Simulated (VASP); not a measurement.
# Mg3Mn (Pmm2) in VASP: reference runs

Aim: a first look at Mg3Mn with PBE, on the cell as given and on a disturbed one.

Program: VASP 6.6.1. These are calculated values, not measurements. Logs are shortened: lines on timing, memory, paths and dates and some standing lists are left out, and cuts for length are marked.

## 1. Starting point

The structure is orthorhombic, space group Pmm2 (No. 25). Conventional cell: a = 3.095 Å, b = 4.900 Å, c = 5.301 Å, α = 90.00°, β = 90.00°, γ = 90.00°. Around Mn (site symmetry mm2) lie 10 Mg at 3.00 to 3.08 Å and 2 Mn at 3.10 Å. Mg (site symmetry mm2) is surrounded by 10 Mg at 2.99 to 3.15 Å and 2 Mn at 3.00 Å. Mg (site symmetry mm2) has 8 Mg at 2.99 to 3.15 Å and 4 Mn at 3.01 Å as nearest neighbours. Around Mg (site symmetry mm2) lie 8 Mg at 3.04 to 3.10 Å and 4 Mn at 3.06 to 3.08 Å.

The cell comes from a database or a generator and needn't be the stable form of this composition.

## 2. Single point, PBE, collinear spin, ferromagnetic start

The input, INCAR:

```
SYSTEM = Mg3Mn
PREC = Accurate
ENCUT = 520
EDIFF = 1E-7
ISMEAR = -1
SIGMA = 0.05
LREAL = .FALSE.
LASPH = .TRUE.
NELM = 120
ALGO = Normal
ISIF = 2
LWAVE = .FALSE.
LCHARG = .FALSE.
ISPIN = 2
MAGMOM = 4 0 0 0
LORBIT = 11
LMAXMIX = 4
GGA = PE
NBANDS = 22
```

The input, KPOINTS:

```
Automatic mesh
0
G
  9 6 5
  0 0 0
```

The input, POSCAR:

```
Mg3Mn
1.0
    3.0951430000      0.0000000000      0.0000000000
    0.0000000000      4.9004680000      0.0000000000
    0.0000000000      0.0000000000      5.3014530000
Mn Mg
1 3
Direct
    0.0000000000      0.0000000000      0.1677160000
    0.0000000000      0.5000000000      0.8422770000
    0.5000000000      0.5000000000      0.3238520000
    0.5000000000      0.0000000000      0.6661540000
```

Potentials or basis: VASP PAW PBE potentials, release 64 (Mn_pv, Mg).

Launch:

```console
> cat potpaw_PBE.64/Mn_pv/POTCAR potpaw_PBE.64/Mg/POTCAR > POTCAR
> mpirun -np 1 vasp_std > vasp.out
```

OUTCAR:

```text
SYSTEM = Mg3Mn
   PREC = Accurate
   ENCUT = 520
   EDIFF = 1E-7
   ISMEAR = -1
   LREAL = .FALSE.
   LASPH = .TRUE.
   NELM = 120
   ISIF = 2
   ISPIN = 2
   LORBIT = 11
   GGA = PE

 ion  position               nearest neighbor table
   1  0.000  0.000  0.168-   2 3.00   2 3.00   3 3.01   3 3.01   3 3.01   3 3.01   4 3.06   4 3.06
                             4 3.08   4 3.08
   2  0.000  0.500  0.842-   3 2.99   3 2.99   1 3.00   1 3.00   4 3.04   4 3.04   4 3.04   4 3.04
                             3 3.15   3 3.15
   3  0.500  0.500  0.324-   2 2.99   2 2.99   1 3.01   1 3.01   1 3.01   1 3.01   4 3.05   4 3.05
                             2 3.15   2 3.15
   4  0.500  0.000  0.666-   2 3.04   2 3.04   2 3.04   2 3.04   3 3.05   3 3.05   1 3.06   1 3.06
                             1 3.08   1 3.08

  LATTYP: Found a simple orthorhombic cell.
 ALAT       =     3.0951430000
 B/A-ratio  =     1.5832767662
 C/A-ratio  =     1.7128297465

  Lattice vectors:

 A1 = (   3.0951430000,   0.0000000000,   0.0000000000)
 A2 = (   0.0000000000,   4.9004680000,   0.0000000000)
 A3 = (   0.0000000000,   0.0000000000,   5.3014530000)

Analysis of symmetry for initial positions (statically):
=====================================================================
 Subroutine PRICEL returns:
 Original cell was already a primitive cell.

 Routine SETGRP: Setting up the symmetry group for a
 simple orthorhombic supercell.

 Subroutine GETGRP returns: Found  4 space group operations
 (whereof  4 operations were pure point group operations)
 out of a pool of  8 trial point group operations.

The static configuration has the point symmetry C_2v.

Analysis of symmetry for dynamics (positions and initial velocities):
=====================================================================
 Subroutine PRICEL returns:
 Original cell was already a primitive cell.

 Routine SETGRP: Setting up the symmetry group for a
 simple orthorhombic supercell.

 Subroutine GETGRP returns: Found  4 space group operations
 (whereof  4 operations were pure point group operations)
 out of a pool of  8 trial point group operations.

The dynamic configuration has the point symmetry C_2v.

Analysis of structural, dynamic, and magnetic symmetry:
=====================================================================
 Subroutine PRICEL returns:
 Original cell was already a primitive cell.

 Routine SETGRP: Setting up the symmetry group for a
 simple orthorhombic supercell.

 Subroutine GETGRP returns: Found  4 space group operations
 (whereof  4 operations were pure point group operations)
 out of a pool of  8 trial point group operations.

The overall configuration has the point symmetry C_2v.

 Subroutine INISYM returns: Found  4 space group operations
 (whereof  4 operations are pure point group operations),
 and found     1 'primitive' translations

----------------------------------------------------------------------------------------

                                     Primitive cell

  volume of cell :      80.4106

  direct lattice vectors                    reciprocal lattice vectors
     3.095143000  0.000000000  0.000000000     0.323086849  0.000000000  0.000000000
     0.000000000  4.900468000  0.000000000     0.000000000  0.204062143  0.000000000
     0.000000000  0.000000000  5.301453000     0.000000000  0.000000000  0.188627533

  length of vectors
     3.095143000  4.900468000  5.301453000     0.323086849  0.204062143  0.188627533

  position of ions in fractional coordinates (direct lattice)
     0.000000000  0.000000000  0.167716000
     0.000000000  0.500000000  0.842277000
     0.500000000  0.500000000  0.323852000
     0.500000000  0.000000000  0.666154000

  ion indices of the primitive-cell ions
   primitive index   ion index
                 1           1
                 2           2
                 3           3
                 4           4

----------------------------------------------------------------------------------------

 KPOINTS: Automatic mesh

Automatic generation of k-mesh.
 Grid dimensions read from file:
 generate k-points for:    9    6    5

 Generating k-lattice:

  Cartesian coordinates                     Fractional coordinates (reciprocal lattice)
     0.035898539  0.000000000  0.000000000     0.111111111  0.000000000  0.000000000
     0.000000000  0.034010357  0.000000000     0.000000000  0.166666667  0.000000000
     0.000000000  0.000000000  0.037725507     0.000000000  0.000000000  0.200000000

  Length of vectors
     0.035898539  0.034010357  0.037725507

  Shift w.r.t. Gamma in fractional coordinates (k-lattice)
     0.000000000  0.000000000  0.000000000

 Subroutine IBZKPT returns following result:
 ===========================================

 Found     60 irreducible k-points:

 Following reciprocal coordinates:
            Coordinates               Weight
  0.000000  0.000000  0.000000      1.000000
  0.111111  0.000000  0.000000      2.000000
  0.222222  0.000000  0.000000      2.000000
  0.333333  0.000000  0.000000      2.000000
  0.444444  0.000000  0.000000      2.000000
  0.000000  0.166667  0.000000      2.000000
[... 16 lines left out ...]
  0.222222  0.000000  0.200000      4.000000
  0.333333  0.000000  0.200000      4.000000
 [... further k-points ...]
   k-points           NKPTS =     60   k-points in BZ     NKDIM =     60   number of bands    NBANDS=     22
   number of dos      NEDOS =    301   number of ions     NIONS =      4
   total plane-waves  NPLWV =  34560
   dimension x,y,z NGX =    24 NGY =   36 NGZ =   40
   dimension x,y,z NGXF=    48 NGYF=   72 NGZF=   80
   ions per type =               1   3
   NGX,Y,Z   is equivalent  to a cutoff of  12.89, 12.21, 12.54 a.u.
   NGXF,Y,Z  is equivalent  to a cutoff of  25.78, 24.43, 25.09 a.u.
 SYSTEM =  Mg3Mn
   PREC   = accura    normal or accurate (medium, high low for compatibility)
   ISTART =      0    job   : 0-new  1-cont  2-samecut
   ICHARG =      2    charge: 1-file 2-atom 10-const
   ISPIN  =      2    spin polarized calculation?
   LNONCOLLINEAR =      F non collinear calculations
   LSORBIT =      F    spin-orbit coupling
   LASPH  =      T    aspherical Exc in radial PAW
   ENCUT  =  520.0 eV  38.22 Ry    6.18 a.u.   5.75  9.11  9.86*2*pi/ulx,y,z
   NELM   =    120;   NELMIN=  2; NELMDL= -5     # of ELM steps
   EDIFF  = 0.1E-06   stopping-criterion for ELM
   LREAL  =      F    real-space projection
   EDIFFG = 0.1E-05   stopping-criterion for IOM
   NSW    =      0    number of steps for IOM
   IBRION =     -1    ionic relax: 0-MD 1-quasi-New 2-CG
   NFREE  =      0    steps in history (QN), initial steepest desc. (CG)
   ISIF   =      2    stress and relaxation
   ISYM   =      2    0-nonsym 1-usesym 2-fastsym
   POTIM  = 0.5000    time-step for ionic-motion
   TEBEG  =    0.0;   TEEND  =   0.0 temperature during run
   PSTRESS=    0.0 pullay stress
   NELECT =      19.0000    total number of electrons
   NUPDOWN=      -1.0000    fix difference up-down
   EMIN   =  10.00;   EMAX   =-10.00  energy-range for DOS
   EFERMI =   0.00;   METHOD = LEGACY
   ISMEAR =    -1;   SIGMA  =   0.05  broadening in eV -4-tet -1-fermi 0-gaus
   EFERMI_NEDOS =   21; number of points for ismear=-14 and -15
   IALGO  =     38    algorithm
   IMIX   =      4    mixing-type and parameters
     AMIX     =   0.40;   BMIX     =  1.00
     AMIX_MAG =   1.60;   BMIX_MAG =  1.00
  volume/ion in A,a.u.               =      20.10       135.66
  Fermi-wavevector in a.u.,A,eV,Ry     =   1.012096  1.912584 13.936964  1.024338
  Thomas-Fermi vector in A             =   2.145185
   LORBIT       =     11    0 simple, 1 ext, 2 COOP (PROOUT), +10 PAW based schemes
   GGA     = PE    functional components
   LHFCALC =     F    Hartree Fock is set to
   AEXX    =    0.0000 exact exchange contribution
   IVDW    =     0    specifies the selected vdW correction
   LEPSILON=     F    determine dielectric tensor
   LRPA    =     F    only Hartree local field effects (RPA)
 spin polarized calculation
  energy-cutoff  :      520.00
  volume of cell :       80.41
 maximum number of plane-waves:      2185
 NGX is ok and might be reduce to    24
   NGX = 11   NGY = 19   NGZ = 19

 number of electron      18.9999997 magnetization       3.7293251

 Free energy of the ion-electron system (eV)
  ---------------------------------------------------
  ext. energy  EPLUGINS =         0.00000000
  ---------------------------------------------------
  free energy    TOTEN  =       -12.75330547 eV

  energy without entropy =      -12.73262190  energy(sigma->0) =      -12.74296369

 E-fermi :   3.5768     XC(G=0):  -9.3055

 val. band max:        3.5744763559   @ k =   0.0000   0.3333   0.2000
 cond. band min:       3.5795110186   @ k =   0.2222   0.3333   0.2000
 fundamental gap:      0.0050346628
 Fermi energy:         3.5768192357

 spin component 1

 k-point     1 :       0.0000    0.0000    0.0000
  band No.  band energies     occupation
      1     -46.4097      1.00000
      2     -46.3697      1.00000
      3     -46.2720      1.00000
      4      -3.5947      1.00000
      5       0.1875      1.00000
      6       0.5031      1.00000
[... 565 lines left out ...]
     20      10.9728      0.00000
     21      11.2989      0.00000

 [... further k-points ...]

 spin component 2

 k-point     1 :       0.0000    0.0000    0.0000
  band No.  band energies     occupation
      1     -42.4987      1.00000
      2     -42.4878      1.00000
      3     -42.3814      1.00000
      4      -3.4917      1.00000
      5       1.2444      1.00000
      6       1.7767      1.00000
[... 565 lines left out ...]
     20      11.3410      0.00000
     21      11.4877      0.00000

 [... further k-points ...]

 [bands above 21 left out]

------------------------ aborting loop because EDIFF is reached ----------------------------------------

  FORCE on cell =-STRESS in cart. coord.  units (eV):
  Direction    XX          YY          ZZ          XY          YZ          ZX
  --------------------------------------------------------------------------------------
  -------------------------------------------------------------------------------------
  Total       -0.1809087     -0.1327757     -0.0301500      0.0000000      0.0000000      0.0000000
  in kB       -3.6045977     -2.6455497     -0.6007384      0.0000000      0.0000000      0.0000000
  external PRESSURE =      -2.2836286 kB  Pullay stress =       0.0000000 kB

 VOLUME and BASIS-vectors are now :
 -----------------------------------------------------------------------------
  energy-cutoff  :      520.00
  volume of cell :       80.41
      direct lattice vectors                 reciprocal lattice vectors
     3.095143000  0.000000000  0.000000000     0.323086849  0.000000000  0.000000000
     0.000000000  4.900468000  0.000000000     0.000000000  0.204062143  0.000000000
     0.000000000  0.000000000  5.301453000     0.000000000  0.000000000  0.188627533

 POSITION                                       TOTAL-FORCE (eV/Angst)
 -----------------------------------------------------------------------------------
      0.00000      0.00000      0.88914         0.000000      0.000000      0.023963
      0.00000      2.45023      4.46529         0.000000      0.000000      0.031913
      1.54757      2.45023      1.71689         0.000000      0.000000     -0.053443
      1.54757      0.00000      3.53158         0.000000      0.000000     -0.002433
 -----------------------------------------------------------------------------------
    total drift:                               -0.000000     -0.000000      0.000083

  FREE ENERGIE OF THE ION-ELECTRON SYSTEM (eV)
  ---------------------------------------------------
  free  energy   TOTEN  =       -12.7533054727 eV

  energy  without entropy=      -12.7326219041  energy(sigma->0) =      -12.74296369

 total charge

# of ion       s       p       d       tot
------------------------------------------
    1        0.294   6.162   4.930  11.386
    2        0.217   0.144   0.015   0.376
    3        0.209   0.146   0.016   0.371
    4        0.205   0.148   0.014   0.367
--------------------------------------------------
tot          0.924   6.600   4.975  12.500

 magnetization (x)

# of ion       s       p       d       tot
------------------------------------------
    1        0.034   0.025   3.649   3.708
    2       -0.003   0.001  -0.001  -0.003
    3       -0.015  -0.009  -0.000  -0.025
    4       -0.015  -0.014   0.000  -0.029
--------------------------------------------------
tot          0.000   0.003   3.648   3.651
```

Run time: 1.9 min. Hardware: 1 thread of AMD EPYC 9R45 (Zen 5), shared host; peak memory 0.28 GiB.

Results:

* Free energy: -12.7533 eV
* Pressure: -0.2 GPa
* Largest force: 0.053 eV/Å
* Band gap on the k mesh: none (metal or under the smearing width)
* Net moment: 3.73 μB per cell
* Site moments: Mn +3.71; Mg -0.00, -0.03 μB
* Valence electrons inside the program's atomic spheres: Mn 11.39; Mg 0.38, 0.37

Forces in eV/Å, atoms in the order of the input:
```
Mn   0.000  0.000  0.024
Mg   0.000  0.000  0.032
Mg   0.000  0.000 -0.053
Mg   0.000  0.000 -0.002
```

(Part 1 of 2 ends here.)
